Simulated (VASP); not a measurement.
# LuSi2 (Cmmm) in VASP: further runs, part 2 of 2

VASP 6.6.1. The steps go on from the part before.

### 3 Electric field gradients, PBEsol (shortest bond scaled by 0.88)

The input, INCAR:

```
SYSTEM = LuSi2
ALGO = Normal ; EDIFF = 1E-8
ENCUT = 520 ; GGA = PS
ISIF = 2 ; ISMEAR = -1
LASPH = .True. ; LCHARG = .False.
LEFG = .True. ; LREAL = .False.
LWAVE = .False. ; NBANDS = 24
NELM = 60 ; PREC = Accurate
SIGMA = 0.05
```

The input, KPOINTS:

```
k-points
0
Gamma
  9 9 8
  0 0 0
```

The input, POSCAR:

```
LuSi2
1.0
    4.0893360604      0.0000000000      0.0000000000
   -2.0446680302      3.5414689129      0.0000000000
    0.0000000000      0.0000000000      3.7962180000
Lu Si
1 2
Direct
    0.0000000000      0.0000000000      0.0000000000
    0.2933333333      0.6466666667      0.5000000000
    0.7066666667      0.3533333333      0.5000000000
```

Potentials or basis: VASP PAW PBE potentials, release 64 (Lu, Si).

Started as:

```console
> cat potpaw_PBE.64/Lu/POTCAR potpaw_PBE.64/Si/POTCAR > POTCAR
> mpirun -np 1 vasp_std > vasp.out
```

OUTCAR:

```text
SYSTEM = LuSi2
   EDIFF = 1E-8
   ENCUT = 520
   GGA = PS
   ISIF = 2
   ISMEAR = -1
   LASPH = .True.
   LREAL = .False.
   NELM = 60
   PREC = Accurate

 ion  position               nearest neighbor table
   1  0.000  0.000  0.000-   2 2.98   3 2.98   2 2.98   3 2.98   2 2.98   2 2.98   3 2.98   3 2.98
                             3 3.14   3 3.14   2 3.14   2 3.14
   2  0.293  0.647  0.500-   3 2.08   3 2.51   3 2.51   1 2.98   1 2.98   1 2.98   1 2.98   1 3.14
                             1 3.14
   3  0.707  0.353  0.500-   2 2.08   2 2.51   2 2.51   1 2.98   1 2.98   1 2.98   1 2.98   1 3.14
                             1 3.14

  LATTYP: Found a hexagonal cell.
 ALAT       =     4.0893360604
 C/A-ratio  =     0.9283213568

  Lattice vectors:

 A1 = (   4.0893360604,   0.0000000000,   0.0000000000)
 A2 = (  -2.0446680302,   3.5414689129,   0.0000000000)
 A3 = (   0.0000000000,   0.0000000000,   3.7962180000)

Analysis of symmetry for initial positions (statically):
=====================================================================
 Subroutine PRICEL returns:
 Original cell was already a primitive cell.

 Routine SETGRP: Setting up the symmetry group for a
 hexagonal supercell.

 Subroutine GETGRP returns: Found  8 space group operations
 (whereof  8 operations were pure point group operations)
 out of a pool of 24 trial point group operations.

The static configuration has the point symmetry D_2h.

Analysis of symmetry for dynamics (positions and initial velocities):
=====================================================================
 Subroutine PRICEL returns:
 Original cell was already a primitive cell.

 Routine SETGRP: Setting up the symmetry group for a
 hexagonal supercell.

[... 161 lines left out ...]
  band No.  band energies     occupation
      1     -49.8154      2.00000
      2     -20.4891      2.00000
      3     -20.4856      2.00000
      4     -20.4433      2.00000
      5      -5.8524      2.00000
      6       1.3361      2.00000
[... 637 lines left out ...]
     23      12.6805      0.00000
     24      13.0820      0.00000

 [... further k-points ...]
[... 5 lines left out ...]
  --------------------------------------------------------------------------------------
  -------------------------------------------------------------------------------------
  Total        2.6657401     -0.6101881     -1.2844048      2.8370371      0.0000000      0.0000000
  in kB       77.6856864    -17.7822599    -37.4304570     82.6776667      0.0000000      0.0000000
  external PRESSURE =       7.4909898 kB  Pullay stress =       0.0000000 kB

 VOLUME and BASIS-vectors are now :
 -----------------------------------------------------------------------------
  energy-cutoff  :      520.00
  volume of cell :       54.98
      direct lattice vectors                 reciprocal lattice vectors
     4.089336060  0.000000000  0.000000000     0.244538474  0.141184354  0.000000000
    -2.044668030  3.541468913  0.000000000     0.000000000  0.282368708  0.000000000
     0.000000000  0.000000000  3.796218000     0.000000000  0.000000000  0.263420067

 POSITION                                       TOTAL-FORCE (eV/Angst)
 -----------------------------------------------------------------------------------
      0.00000      0.00000      0.00000         0.000000      0.000000      0.000000
     -0.12268      2.29015      1.89811         3.255627      1.879637      0.000000
      2.16735      1.25132      1.89811        -3.255627     -1.879637      0.000000
 -----------------------------------------------------------------------------------
    total drift:                                0.000000     -0.000000     -0.000000

  FREE ENERGIE OF THE ION-ELECTRON SYSTEM (eV)
  ---------------------------------------------------
  free  energy   TOTEN  =       -17.4724211837 eV

  energy  without entropy=      -17.4623960262  energy(sigma->0) =      -17.46740860

 Electric field gradients (V/A^2)
---------------------------------------------------------------------
 ion       V_xx      V_yy      V_zz      V_xy      V_xz      V_yz
---------------------------------------------------------------------
   1      55.286    12.677   -67.963    36.903    -0.000    -0.000
   2      -4.583     8.501    -3.918   -11.331     0.000     0.000
   3      -4.583     8.501    -3.918   -11.331     0.000     0.000
---------------------------------------------------------------------

 Electric field gradients after diagonalization (V/A^2)
 (convention: |V_zz| > |V_xx| > |V_yy|)
----------------------------------------------------------------------
 ion       V_xx      V_yy      V_zz     asymmetry (V_yy - V_xx)/ V_zz
----------------------------------------------------------------------
   1     -67.963    -8.630    76.593       0.775
   2     -11.125    -3.918    15.043       0.479
   3     -11.125    -3.918    15.043       0.479
----------------------------------------------------------------------

           NMR quadrupolar parameters

 Cq : quadrupolar parameter    Cq=e*Q*V_zz/h
 eta: asymmetry parameters     (V_yy - V_xx)/ V_zz
 Q  : nuclear electric quadrupole moment in mb (millibarn)
----------------------------------------------------------------------
 ion       Cq(MHz)       eta       Q (mb)
----------------------------------------------------------------------
   1       0.185       0.775       1.000
   2       0.036       0.479       1.000
   3       0.036       0.479       1.000
----------------------------------------------------------------------
```

It took 89 s on 1 thread of Intel Xeon 6975P-C (Granite Rapids), shared host; peak memory 0.29 GiB.

Results:

| Property | Result |
| --- | --- |
| Free energy | -17.4724 eV |
| Pressure | 0.7 GPa |
| Largest force | 3.759 eV/Å |
| Band gap on the k mesh | zero (an odd number of electrons rules out a gap without spin polarisation) |
| Largest electric field gradient by atom | Lu +76.6; Si +15.0 V/Å² |

Forces in eV/Å, atoms in the order of the input:
```
Lu   0.000  0.000  0.000
Si   3.256  1.880  0.000
Si  -3.256 -1.880  0.000
```

Electric field gradients, principal values (V/Å²):
| atom | least | middle | greatest (by size) |
| --- | --- | --- | --- |
| 1 Lu | -8.630 | -67.963 | 76.593 |
| 2 Si | -3.918 | -11.125 | 15.043 |
| 3 Si | -3.918 | -11.125 | 15.043 |

Caveat: the cell differs from its parent crystal (shortest bond scaled by 0.88); the stress differs along the axes, from -4 to 8 GPa; without QUAD_EFG the Cq values of the log hold for a quadrupole moment of 1 mb, not for the nuclei; the PAW data sets were made with another functional, which shifts forces and pressure a little; spin-orbit coupling is left out, which moves the levels of the heavy elements; an odd number of electrons without spin polarisation forces a metal; a magnetic or distorted state may lie lower.
